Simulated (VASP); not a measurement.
# LaGaO3 (R-3c) in VASP: single point with r2SCAN

Aim: the single point of LaGaO3 with r2SCAN.

All numbers are computed with VASP 6.6.1; they aren't measurements. Logs are shortened: lines on timing, memory, paths and dates and some standing lists are left out, and cuts for length are marked.

**1. The cell of the first run**

It takes space group R-3c (No. 167, trigonal). Conventional cell: a = 5.624 Å, b = 5.624 Å, c = 13.629 Å, α = 90.00°, β = 90.00°, γ = 120.00°. Ga (site symmetry -3) has 6 O at 2.01 Å within 2.7 Å. O (site symmetry 2) has 2 Ga at 2.01 Å and 1 La at 2.50 Å within 2.7 Å. Within 3.5 Å of La (site symmetry 32) lie 12 O at 2.50 to 3.12 Å and 8 Ga at 3.41 to 3.44 Å.

**2. Single point, r2SCAN**

POSCAR reads:

```
LaGaO3
1.0
    2.8120130000      1.6235190000      4.5431350000
   -2.8120130000      1.6235190000      4.5431350000
    0.0000000000     -3.2470280000      4.5431350000
Ga O La
2 6 2
Direct
    0.0000000000      0.0000000000      0.0000000000
    0.5000000000      0.5000000000      0.5000000000
    0.8048000000      0.6952000000      0.2500000000
    0.2500000000      0.8048000000      0.6952000000
    0.6952000000      0.2500000000      0.8048000000
    0.1952000000      0.3048000000      0.7500000000
    0.7500000000      0.1952000000      0.3048000000
    0.3048000000      0.7500000000      0.1952000000
    0.2500000000      0.2500000000      0.2500000000
    0.7500000000      0.7500000000      0.7500000000
```

INCAR.step1 reads:

```
SYSTEM = LaGaO3
PREC     = Accurate       ! precision mode
ENCUT    = 520            ! plane-wave cutoff, eV
ISMEAR   = -1             ! smearing method
SIGMA    = 0.1            ! smearing width, eV
LREAL    = .False.        ! projectors in reciprocal space
LASPH    = .True.         ! aspherical terms in the spheres
NELM     = 100            ! most SCF steps
NBANDS   = 53             ! bands
GGA      = PE             ! functional
ALGO     = Normal         ! electronic algorithm
EDIFF    = 1E-4           ! SCF threshold, eV
LWAVE    = .True.         ! write WAVECAR
LCHARG   = .False.        ! write CHGCAR
```

INCAR.step2 reads:

```
SYSTEM = LaGaO3
PREC     = Accurate       ! precision mode
ENCUT    = 520            ! plane-wave cutoff, eV
EDIFF    = 1E-6           ! SCF threshold, eV
ISMEAR   = -1             ! smearing method
SIGMA    = 0.1            ! smearing width, eV
LREAL    = .False.        ! projectors in reciprocal space
LASPH    = .True.         ! aspherical terms in the spheres
NELM     = 100            ! most SCF steps
ALGO     = Normal         ! electronic algorithm
ISIF     = 2              ! what is computed and relaxed
LWAVE    = .False.        ! write WAVECAR
LCHARG   = .False.        ! write CHGCAR
METAGGA  = R2SCAN         ! meta-GGA
LMIXTAU  = .True.       
NBANDS   = 53             ! bands
ISTART   = 1
```

KPOINTS reads:

```
Automatic mesh
0
Gamma
  6 6 6
  0 0 0
```

Potentials or basis: VASP PAW PBE potentials, release 64 (Ga_d, O, La).

Started as:

```sh
$ cat potpaw_PBE.64/Ga_d/POTCAR potpaw_PBE.64/O/POTCAR potpaw_PBE.64/La/POTCAR > POTCAR
$ cp INCAR.step1 INCAR
$ mpirun -np 1 vasp_std > vasp.out
$ cp INCAR.step2 INCAR
$ mpirun -np 1 vasp_std > vasp.out
```

OUTCAR:

```text
SYSTEM = LaGaO3
   PREC = Accurate
   ENCUT = 520
   EDIFF = 1E-6
   ISMEAR = -1
   LREAL = .False.
   LASPH = .True.
   NELM = 100
   ISIF = 2
   METAGGA = R2SCAN
   ISTART = 1

 ion  position               nearest neighbor table
   1  0.000  0.000  0.000-   4 2.01   7 2.01   5 2.01   8 2.01   3 2.01   6 2.01
   2  0.500  0.500  0.500-   5 2.01   8 2.01   7 2.01   4 2.01   3 2.01   6 2.01
   3  0.805  0.695  0.250-   1 2.01   2 2.01   9 2.50  10 2.81  10 2.81
   4  0.250  0.805  0.695-   1 2.01   2 2.01   9 2.50  10 2.81  10 2.81
   5  0.695  0.250  0.805-   2 2.01   1 2.01   9 2.50  10 2.81  10 2.81
   6  0.195  0.305  0.750-   1 2.01   2 2.01  10 2.50   9 2.81   9 2.81
   7  0.750  0.195  0.305-   1 2.01   2 2.01  10 2.50   9 2.81   9 2.81
   8  0.305  0.750  0.195-   2 2.01   1 2.01  10 2.50   9 2.81   9 2.81
   9  0.250  0.250  0.250-   4 2.50   5 2.50   3 2.50   6 2.81   6 2.81   7 2.81   8 2.81   8 2.81
                             7 2.81
  10  0.750  0.750  0.750-   7 2.50   8 2.50   6 2.50   3 2.81   3 2.81   5 2.81   4 2.81   5 2.81
                             4 2.81

  LATTYP: Found a trigonal (rhomboedric) cell.
 ALAT       =     5.5842015261
 COS(alpha) =     0.4928429373

  Lattice vectors:

 A1 = (   2.8120130000,   1.6235190000,   4.5431350000)
 A2 = (  -2.8120130000,   1.6235190000,   4.5431350000)
 A3 = (   0.0000000000,  -3.2470280000,   4.5431350000)

Analysis of symmetry for initial positions (statically):
=====================================================================
 Subroutine PRICEL returns:
 Original cell was already a primitive cell.

 Routine SETGRP: Setting up the symmetry group for a
 trigonal (rhombohedral) supercell.

 Subroutine GETGRP returns: Found 12 space group operations
 (whereof  6 operations were pure point group operations)
 out of a pool of 12 trial point group operations.

The static configuration has the point symmetry S_6 .
 The point group associated with its full space group is D_3d.

Analysis of symmetry for dynamics (positions and initial velocities):
=====================================================================
 Subroutine PRICEL returns:
 Original cell was already a primitive cell.

 Routine SETGRP: Setting up the symmetry group for a
 trigonal (rhombohedral) supercell.

 Subroutine GETGRP returns: Found 12 space group operations
[... 126 lines left out ...]
   ISIF   =      2    stress and relaxation
   ISYM   =      2    0-nonsym 1-usesym 2-fastsym
   POTIM  = 0.5000    time-step for ionic-motion
   TEBEG  =    0.0;   TEEND  =   0.0 temperature during run
   PSTRESS=    0.0 pullay stress
   NELECT =      84.0000    total number of electrons
   NUPDOWN=      -1.0000    fix difference up-down
   EMIN   =  10.00;   EMAX   =-10.00  energy-range for DOS
   EFERMI =   0.00;   METHOD = LEGACY
   ISMEAR =    -1;   SIGMA  =   0.10  broadening in eV -4-tet -1-fermi 0-gaus
   EFERMI_NEDOS =   21; number of points for ismear=-14 and -15
   IALGO  =     38    algorithm
   IMIX   =      4    mixing-type and parameters
     AMIX     =   0.40;   BMIX     =  1.00
     AMIX_MAG =   1.60;   BMIX_MAG =  1.00
  volume/ion in A,a.u.               =      12.44        83.98
  Fermi-wavevector in a.u.,A,eV,Ry     =   1.436066  2.713771 28.059093  2.062285
  Thomas-Fermi vector in A             =   2.555295
   LORBIT       =      0    0 simple, 1 ext, 2 COOP (PROOUT), +10 PAW based schemes
   METAGGA = R2SCAN    functional components
   LHFCALC =     F    Hartree Fock is set to
   AEXX    =    0.0000 exact exchange contribution
   IVDW    =     0    specifies the selected vdW correction
   LEPSILON=     F    determine dielectric tensor
   LRPA    =     F    only Hartree local field effects (RPA)
 non-spin polarized calculation
  energy-cutoff  :      520.00
  volume of cell :      124.45
 maximum number of plane-waves:      3371
 NGX is ok and might be reduce to    42
   NGX = 21   NGY = 21   NGZ = 21

 number of electron      83.9999983 magnetization

 Free energy of the ion-electron system (eV)
  ---------------------------------------------------
  ext. energy  EPLUGINS =         0.00000000
  ---------------------------------------------------
  free energy    TOTEN  =      -147.87376109 eV

  energy without entropy =     -147.87376109  energy(sigma->0) =     -147.87376109

 E-fermi :   8.0168     XC(G=0): -12.2612

 val. band max:        5.8977176288   @ k =   0.5000   0.5000  -0.0000
 cond. band min:       9.7568454633   @ k =   0.0000   0.0000   0.0000
 fundamental gap:      3.8591278346
 Fermi energy:         8.0168259865

 k-point     1 :       0.0000    0.0000    0.0000
  band No.  band energies     occupation
      1     -25.4995      2.00000
      2     -25.3584      2.00000
      3     -12.5468      2.00000
      4     -11.6084      2.00000
      5     -11.6084      2.00000
      6     -11.5958      2.00000
[... 1333 lines left out ...]
     52      11.0906      0.00000
     53      11.1280      0.00000

 [... further k-points ...]

------------------------ aborting loop because EDIFF is reached ----------------------------------------

  FORCE on cell =-STRESS in cart. coord.  units (eV):
  Direction    XX          YY          ZZ          XY          YZ          ZX
  --------------------------------------------------------------------------------------
  -------------------------------------------------------------------------------------
  Total       -7.4997546     -7.4997473     -6.9470008     -0.0000000     -0.0000051      0.0000000
  in kB      -96.5554820    -96.5553873    -89.4390604     -0.0000000     -0.0000656      0.0000000
  external PRESSURE =     -94.1833099 kB  Pullay stress =       0.0000000 kB

 VOLUME and BASIS-vectors are now :
 -----------------------------------------------------------------------------
  energy-cutoff  :      520.00
  volume of cell :      124.45
      direct lattice vectors                 reciprocal lattice vectors
     2.812013000  1.623519000  4.543135000     0.177808566  0.102657874  0.073370699
    -2.812013000  1.623519000  4.543135000    -0.177808566  0.102657874  0.073370699
     0.000000000 -3.247028000  4.543135000     0.000000000 -0.205315748  0.073370925

 POSITION                                       TOTAL-FORCE (eV/Angst)
 -----------------------------------------------------------------------------------
      0.00000      0.00000      0.00000        -0.000000      0.000000     -0.000000
      0.00000      0.00001      6.81470        -0.000000      0.000000     -0.000000
      0.30820      1.62352      7.95049         0.246724      0.000000     -0.000000
     -1.56010     -0.54485      7.95049        -0.123362      0.213669     -0.000000
      1.25191     -1.07866      7.95049        -0.123362     -0.213669     -0.000000
     -0.30820     -1.62351      5.67892        -0.246724      0.000000      0.000000
      1.56010      0.54486      5.67892         0.123362     -0.213669     -0.000000
     -1.25191      1.07867      5.67892         0.123362      0.213669     -0.000000
      0.00000      0.00000      3.40735        -0.000000     -0.000000     -0.000000
      0.00000      0.00001     10.22205        -0.000000     -0.000000     -0.000000
 -----------------------------------------------------------------------------------
    total drift:                                0.000000      0.000000     -0.000000

  FREE ENERGIE OF THE ION-ELECTRON SYSTEM (eV)
  ---------------------------------------------------
  free  energy   TOTEN  =      -147.8737610933 eV

  energy  without entropy=     -147.8737610918  energy(sigma->0) =     -147.87376109
```

OSZICAR.step1:

```text
N       E                     dE             d eps       ncg     rms          rms(c)
DAV:   1     0.109332984394E+04    0.10933E+04   -0.34481E+04  3793   0.276E+03
DAV:   2     0.303679238381E+03   -0.78965E+03   -0.71206E+03  3600   0.612E+02
DAV:   3     0.965596227372E+01   -0.29402E+03   -0.27117E+03  4030   0.276E+02
DAV:   4    -0.728219551266E+02   -0.82478E+02   -0.74280E+02  5601   0.133E+02
DAV:   5    -0.801564215103E+02   -0.73345E+01   -0.73161E+01  5481   0.396E+01    0.174E+01
DAV:   6    -0.715059988532E+02    0.86504E+01   -0.59240E+01  6248   0.516E+01    0.626E+00
DAV:   7    -0.718987228574E+02   -0.39272E+00   -0.62147E+00  5816   0.156E+01    0.357E+00
DAV:   8    -0.718881195953E+02    0.10603E-01   -0.89567E-01  5824   0.607E+00    0.105E+00
DAV:   9    -0.718657380576E+02    0.22382E-01   -0.23677E-01  5696   0.379E+00    0.189E-01
DAV:  10    -0.718688450515E+02   -0.31070E-02   -0.30515E-02  6024   0.999E-01    0.993E-02
DAV:  11    -0.718694730796E+02   -0.62803E-03   -0.38320E-03  6200   0.472E-01    0.758E-02
DAV:  12    -0.718693638097E+02    0.10927E-03   -0.10474E-03  5016   0.257E-01    0.164E-02
DAV:  13    -0.718693732826E+02   -0.94729E-05   -0.10135E-04  2944   0.927E-02
   1 F= -.71869373E+02 E0= -.71869373E+02  d E =-.407057E-07
```

It took 18 min on 1 thread of Intel Xeon Platinum 8259CL at 2.50GHz (Skylake/Cascade Lake), shared host; peak memory 0.42 GiB.

Results:

```yaml
Free_energy: -147.8738 eV
Pressure: -9.4 GPa
Largest_force: 0.247 eV/Å
Band_gap_on_the_k_mesh: 3.86 eV (least direct gap 4.00 eV)
```

Forces in eV/Å, atoms in the order of the input:
```
Ga   0.000  0.000  0.000
Ga   0.000  0.000  0.000
O    0.247  0.000  0.000
O   -0.123  0.214  0.000
O   -0.123 -0.214  0.000
O   -0.247  0.000  0.000
O    0.123 -0.214  0.000
O    0.123  0.214  0.000
La   0.000  0.000  0.000
La   0.000  0.000  0.000
```

Caveat: the cell stands under tension; the PAW data sets were made with another functional, which shifts forces and pressure a little; spin-orbit coupling is left out, which moves the levels of the heavy elements. r2SCAN opens gaps a little over a GGA but as a rule still falls short of measured ones.
